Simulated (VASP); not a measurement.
# ScF3 (Pm-3m) in VASP: settings compared

The runs below take ScF3 through phonons, Born charges and dielectric tensor, elastic constants, with PBE, PBEsol.

All numbers are computed with VASP 6.6.1; they aren't measurements. Logs are shortened: lines on timing, memory, paths and dates and some standing lists are left out, and cuts for length are marked.

## (1) Starting point

It takes space group Pm-3m (No. 221, cubic). The conventional cell has a = 4.012 Å, b = 4.012 Å, c = 4.012 Å, α = 90.00°, β = 90.00°, γ = 90.00°. Sc (site symmetry m-3m) has 6 F at 2.01 Å as nearest neighbours. Around F (site symmetry 4/mmm) lie 2 Sc at 2.01 Å.

## (2) Phonons, PBE

POSCAR

```
ScF3
1.0
    4.0124500000      0.0000000000      0.0000000000
    0.0000000000      4.0124500000      0.0000000000
    0.0000000000      0.0000000000      4.0124500000
Sc F
1 3
Direct
    0.0000000000      0.0000000000      0.0000000000
    0.0000000000      0.0000000000      0.5000000000
    0.0000000000      0.5000000000      0.0000000000
    0.5000000000      0.0000000000      0.0000000000
```

INCAR.step1

```
PREC = Accurate ; ENCUT = 600
EDIFF = 1E-8 ; ISMEAR = -1
SIGMA = 0.05 ; LREAL = False
LASPH = True ; NELM = 100
ALGO = Fast ; ISIF = 3
LWAVE = False ; LCHARG = False
GGA = PE ; IBRION = 2
NSW = 40 ; EDIFFG = -0.002
```

INCAR.step2

```
PREC = Accurate ; ENCUT = 600
EDIFF = 1E-8 ; ISMEAR = -1
SIGMA = 0.05 ; LREAL = False
LASPH = True ; NELM = 100
ALGO = Fast ; ISIF = 2
LWAVE = False ; LCHARG = False
GGA = PE ; IBRION = 6
NFREE = 2 ; POTIM = 0.015
NSW = 1
```

KPOINTS

```
regular mesh
0
Gamma
  5 5 5
```

Potentials or basis: VASP PAW PBE potentials, release 64 (Sc_sv, F).

Run with:

```
cat potpaw_PBE.64/Sc_sv/POTCAR potpaw_PBE.64/F/POTCAR > POTCAR
cp INCAR.step1 INCAR
mpirun -np 1 vasp_std > vasp.out
cp CONTCAR POSCAR
cp INCAR.step2 INCAR
mpirun -np 1 vasp_std > vasp.out
```

OUTCAR:

```text
PREC = Accurate
   ENCUT = 600
   EDIFF = 1E-8
   ISMEAR = -1
   LREAL = False
   LASPH = True
   NELM = 100
   ISIF = 2
   GGA = PE
   IBRION = 6
   NFREE = 2
   POTIM = 0.015
   NSW = 1

 ion  position               nearest neighbor table
   1  0.000  0.000  0.000-   2 2.03   3 2.03   4 2.03   2 2.03   3 2.03   4 2.03
   2  0.000  0.000  0.500-   1 2.03   1 2.03
   3  0.000  0.500  0.000-   1 2.03   1 2.03
   4  0.500  0.000  0.000-   1 2.03   1 2.03

  LATTYP: Found a simple cubic cell.
 ALAT       =     4.0689976409

  Lattice vectors:

 A1 = (   4.0689976409,   0.0000000000,   0.0000000000)
 A2 = (   0.0000000000,   4.0689976409,   0.0000000000)
 A3 = (   0.0000000000,   0.0000000000,   4.0689976409)

Analysis of symmetry for initial positions (statically):
=====================================================================
 Subroutine PRICEL returns:
 Original cell was already a primitive cell.

 Routine SETGRP: Setting up the symmetry group for a
 simple cubic supercell.

 Subroutine GETGRP returns: Found 48 space group operations
 (whereof 48 operations were pure point group operations)
 out of a pool of 48 trial point group operations.

The static configuration has the point symmetry O_h .

Analysis of symmetry for dynamics (positions and initial velocities):
=====================================================================
 Subroutine PRICEL returns:
 Original cell was already a primitive cell.

 Routine SETGRP: Setting up the symmetry group for a
 simple cubic supercell.

 Subroutine GETGRP returns: Found 48 space group operations
 (whereof 48 operations were pure point group operations)
 out of a pool of 48 trial point group operations.

The dynamic configuration has the point symmetry O_h .

 Subroutine INISYM returns: Found 48 space group operations
 (whereof 48 operations are pure point group operations),
 and found     1 'primitive' translations

----------------------------------------------------------------------------------------

                                     Primitive cell

  volume of cell :      67.3693

  direct lattice vectors                    reciprocal lattice vectors
     4.068997641  0.000000000  0.000000000     0.245760772  0.000000000  0.000000000
     0.000000000  4.068997641  0.000000000     0.000000000  0.245760772  0.000000000
     0.000000000  0.000000000  4.068997641     0.000000000  0.000000000  0.245760772

  length of vectors
     4.068997641  4.068997641  4.068997641     0.245760772  0.245760772  0.245760772

  position of ions in fractional coordinates (direct lattice)
     0.000000000  0.000000000  0.000000000
     0.000000000  0.000000000  0.500000000
     0.000000000  0.500000000  0.000000000
     0.500000000  0.000000000  0.000000000

  ion indices of the primitive-cell ions
   primitive index   ion index
                 1           1
                 2           2
                 3           3
                 4           4

----------------------------------------------------------------------------------------

 KPOINTS: regular mesh

Automatic generation of k-mesh.
 Grid dimensions read from file:
 generate k-points for:    5    5    5

 Generating k-lattice:

  Cartesian coordinates                     Fractional coordinates (reciprocal lattice)
     0.049152154  0.000000000  0.000000000     0.200000000  0.000000000  0.000000000
[... 27 lines left out ...]
   number of dos      NEDOS =    301   number of ions     NIONS =      4
   total plane-waves  NPLWV =  46656
   dimension x,y,z NGX =    36 NGY =   36 NGZ =   36
   dimension x,y,z NGXF=    72 NGYF=   72 NGZF=   72
   ions per type =               1   3
   NGX,Y,Z   is equivalent  to a cutoff of  14.71, 14.71, 14.71 a.u.
   NGXF,Y,Z  is equivalent  to a cutoff of  29.42, 29.42, 29.42 a.u.
 SYSTEM =  unknown system
   PREC   = accura    normal or accurate (medium, high low for compatibility)
   ISTART =      0    job   : 0-new  1-cont  2-samecut
   ICHARG =      2    charge: 1-file 2-atom 10-const
   ISPIN  =      1    spin polarized calculation?
   LNONCOLLINEAR =      F non collinear calculations
   LSORBIT =      F    spin-orbit coupling
   LASPH  =      T    aspherical Exc in radial PAW
   ENCUT  =  600.0 eV  44.10 Ry    6.64 a.u.   8.13  8.13  8.13*2*pi/ulx,y,z
   NELM   =    100;   NELMIN=  2; NELMDL=  0     # of ELM steps
   EDIFF  = 0.1E-07   stopping-criterion for ELM
   LREAL  =      F    real-space projection
   EDIFFG = 0.1E-06   stopping-criterion for IOM
   NSW    =     85    number of steps for IOM
   IBRION =      6    ionic relax: 0-MD 1-quasi-New 2-CG
   NFREE  =      2    steps in history (QN), initial steepest desc. (CG)
   ISIF   =      2    stress and relaxation
   ISYM   =      2    0-nonsym 1-usesym 2-fastsym
   POTIM  = 0.0150    time-step for ionic-motion
   TEBEG  =    0.0;   TEEND  =   0.0 temperature during run
   PSTRESS=    0.0 pullay stress
   NELECT =      32.0000    total number of electrons
   NUPDOWN=      -1.0000    fix difference up-down
   EMIN   =  10.00;   EMAX   =-10.00  energy-range for DOS
   EFERMI =   0.00;   METHOD = LEGACY
   ISMEAR =    -1;   SIGMA  =   0.05  broadening in eV -4-tet -1-fermi 0-gaus
   EFERMI_NEDOS =   21; number of points for ismear=-14 and -15
   IALGO  =     68    algorithm
   IMIX   =      4    mixing-type and parameters
     AMIX     =   0.40;   BMIX     =  1.00
     AMIX_MAG =   1.60;   BMIX_MAG =  1.00
  volume/ion in A,a.u.               =      16.84       113.66
  Fermi-wavevector in a.u.,A,eV,Ry     =   1.277333  2.413809 22.198980  1.631579
  Thomas-Fermi vector in A             =   2.409938
   LORBIT       =      0    0 simple, 1 ext, 2 COOP (PROOUT), +10 PAW based schemes
   GGA     = PE    functional components
   LHFCALC =     F    Hartree Fock is set to
   AEXX    =    0.0000 exact exchange contribution
   IVDW    =     0    specifies the selected vdW correction
   LEPSILON=     F    determine dielectric tensor
   LRPA    =     F    only Hartree local field effects (RPA)
 finite differences with symmetry
 non-spin polarized calculation
 RMM-DIIS sequential band-by-band and
  energy-cutoff  :      600.00
  volume of cell :       67.37
 maximum number of plane-waves:      2301
 NGX is ok and might be reduce to    36
   NGX = 17   NGY = 17   NGZ = 17

--------------------------------------- Ionic step        1  -------------------------------------------

 number of electron      31.9999977 magnetization

 Free energy of the ion-electron system (eV)
  ---------------------------------------------------
  ext. energy  EPLUGINS =         0.00000000
  ---------------------------------------------------
  free energy    TOTEN  =       -27.55509972 eV

  energy without entropy =      -27.55509972  energy(sigma->0) =      -27.55509972

------------------------ aborting loop because EDIFF is reached ----------------------------------------

  FORCE on cell =-STRESS in cart. coord.  units (eV):
  Direction    XX          YY          ZZ          XY          YZ          ZX
  --------------------------------------------------------------------------------------
  -------------------------------------------------------------------------------------
  Total       -0.0175940     -0.0175940     -0.0175940     -0.0000000      0.0000000     -0.0000000
  in kB       -0.4184194     -0.4184194     -0.4184194     -0.0000000      0.0000000     -0.0000000
  external PRESSURE =      -0.4184194 kB  Pullay stress =       0.0000000 kB
[... 215 lines left out ...]
--------------------------------------- Ionic step        7  -------------------------------------------

 number of electron      31.9999980 magnetization

 Free energy of the ion-electron system (eV)
  ---------------------------------------------------
  ext. energy  EPLUGINS =         0.00000000
  ---------------------------------------------------
  free energy    TOTEN  =       -27.55392872 eV

  energy without entropy =      -27.55392872  energy(sigma->0) =      -27.55392872

 E-fermi :  -2.4474     XC(G=0):  -8.0276

 val. band max:       -3.7390625472   @ k =   0.4000   0.4000   0.4000
 cond. band min:       2.4146952819   @ k =   0.0000   0.0000   0.0000
 fundamental gap:      6.1537578291
 Fermi energy:        -2.4474091011

 k-point     1 :       0.0000    0.0000    0.0000
  band No.  band energies     occupation
      1     -49.9190      2.00000
      2     -28.5526      2.00000
      3     -28.5511      2.00000
      4     -28.5511      2.00000
      5     -23.6694      2.00000
      6     -23.4114      2.00000
[... 434 lines left out ...]
  FREE ENERGIE OF THE ION-ELECTRON SYSTEM (eV)
  ---------------------------------------------------
  free  energy   TOTEN  =       -27.5539287249 eV

  energy  without entropy=      -27.5539287249  energy(sigma->0) =      -27.55392872

 INTERNAL STRAIN TENSORS FROM DISPLACED ATOMS
 ============================================

 INTERNAL STRAIN TENSOR FOR ION    1 for displacements in x,y,z  (eV/Angst):
          X           Y           Z          XY          YZ          ZX
  --------------------------------------------------------------------------------
  x     0.00000     0.00000     0.00000     0.00000     0.00000     0.00000
  y     0.00000     0.00000     0.00000     0.00000     0.00000     0.00000
  z     0.00000     0.00000     0.00000     0.00000     0.00000     0.00000

 INTERNAL STRAIN TENSOR FOR ION    4 for displacements in x,y,z  (eV/Angst):
          X           Y           Z          XY          YZ          ZX
  --------------------------------------------------------------------------------
  x     0.00000     0.00000     0.00000     0.00000     0.00000     0.00000
  y     0.00000     0.00000     0.00000     0.00000     0.00000     0.00000
  z     0.00000     0.00000     0.00000     0.00000     0.00000     0.00000

 Eigenvectors and eigenvalues of the dynamical matrix
 ----------------------------------------------------

   1 f  =   12.972320 THz    81.507493 2PiTHz  432.710031 cm-1    53.649182 meV
             X         Y         Z           dx          dy          dz
      0.000000  0.000000  0.000000    -0.217822   -0.356027   -0.000000
      0.000000  0.000000  2.034499    -0.065328   -0.106777    0.000000
      0.000000  2.034499  0.000000    -0.065328    0.760314   -0.000000
      2.034499  0.000000  0.000000     0.465170   -0.106777   -0.000000
[... 71 lines left out ...]
  12 f/i=    0.020181 THz     0.126803 2PiTHz    0.673176 cm-1     0.083463 meV
             X         Y         Z           dx          dy          dz
      0.000000  0.000000  0.000000     0.610338   -0.250641   -0.051403
      0.000000  0.000000  2.034499     0.399724   -0.164150   -0.033526
      0.000000  2.034499  0.000000     0.399724   -0.163472   -0.033665
      2.034499  0.000000  0.000000     0.398072   -0.164150   -0.033665

 ELASTIC MODULI CONTR FROM IONIC RELAXATION (kBar)
 Direction    XX          YY          ZZ          XY          YZ          ZX
 --------------------------------------------------------------------------------
 XX           0.0000      0.0000      0.0000      0.0000      0.0000      0.0000
 YY           0.0000      0.0000      0.0000      0.0000      0.0000      0.0000
 ZZ           0.0000      0.0000      0.0000      0.0000      0.0000      0.0000
 XY           0.0000      0.0000      0.0000      0.0000      0.0000      0.0000
 YZ           0.0000      0.0000      0.0000      0.0000      0.0000      0.0000
 ZX           0.0000      0.0000      0.0000      0.0000      0.0000      0.0000
 --------------------------------------------------------------------------------
```

Run time: 8.8 min. Hardware: 1 thread of AMD EPYC 7R43 (Zen 3), shared host; peak memory 0.21 GiB.

What came out:

| Item | Value |
| --- | --- |
| Relaxed volume | 16.84 Å³/atom |
| Relaxed cell | a = 4.069 Å, b = 4.069 Å, c = 4.069 Å, α = 90.00°, β = 90.00°, γ = 90.00° |
| Space group after relaxing (to 0.05 Å) | Pm-3m (No. 221) |
| Highest phonon frequency at Γ, LO-TO splitting left out | 433 cm⁻¹ |

Step by step:
```
step  energy change (eV)  largest force (eV/Å)  pressure (GPa)  volume (Å³)
   1              0.0000                0.0000            4.12        64.60
   2             -0.0287                0.0000           -1.49        68.56
   3             -0.0343                0.0000            0.01        67.37
```

Final structure:
```cif
data_structure
_symmetry_space_group_name_H-M 'P 1'
_symmetry_Int_Tables_number 1
_cell_length_a 4.0690
_cell_length_b 4.0690
_cell_length_c 4.0690
_cell_angle_alpha 90.000
_cell_angle_beta 90.000
_cell_angle_gamma 90.000
_cell_volume 67.37
loop_
_atom_site_label
_atom_site_type_symbol
_atom_site_fract_x
_atom_site_fract_y
_atom_site_fract_z
_atom_site_occupancy
Sc1 Sc 0.00000 0.00000 0.00000 1
F1 F 0.00000 0.00000 0.50000 1
F2 F 0.00000 0.50000 0.00000 1
F3 F 0.50000 0.00000 0.00000 1
```

Phonon frequencies in cm⁻¹ (negative: imaginary):
| q point | frequencies |
| --- | --- |
| (0.000, 0.000, 0.000) | -1 -1 -1 130 130 130 194 194 194 433 433 433 |

[end of part 1 of 2]
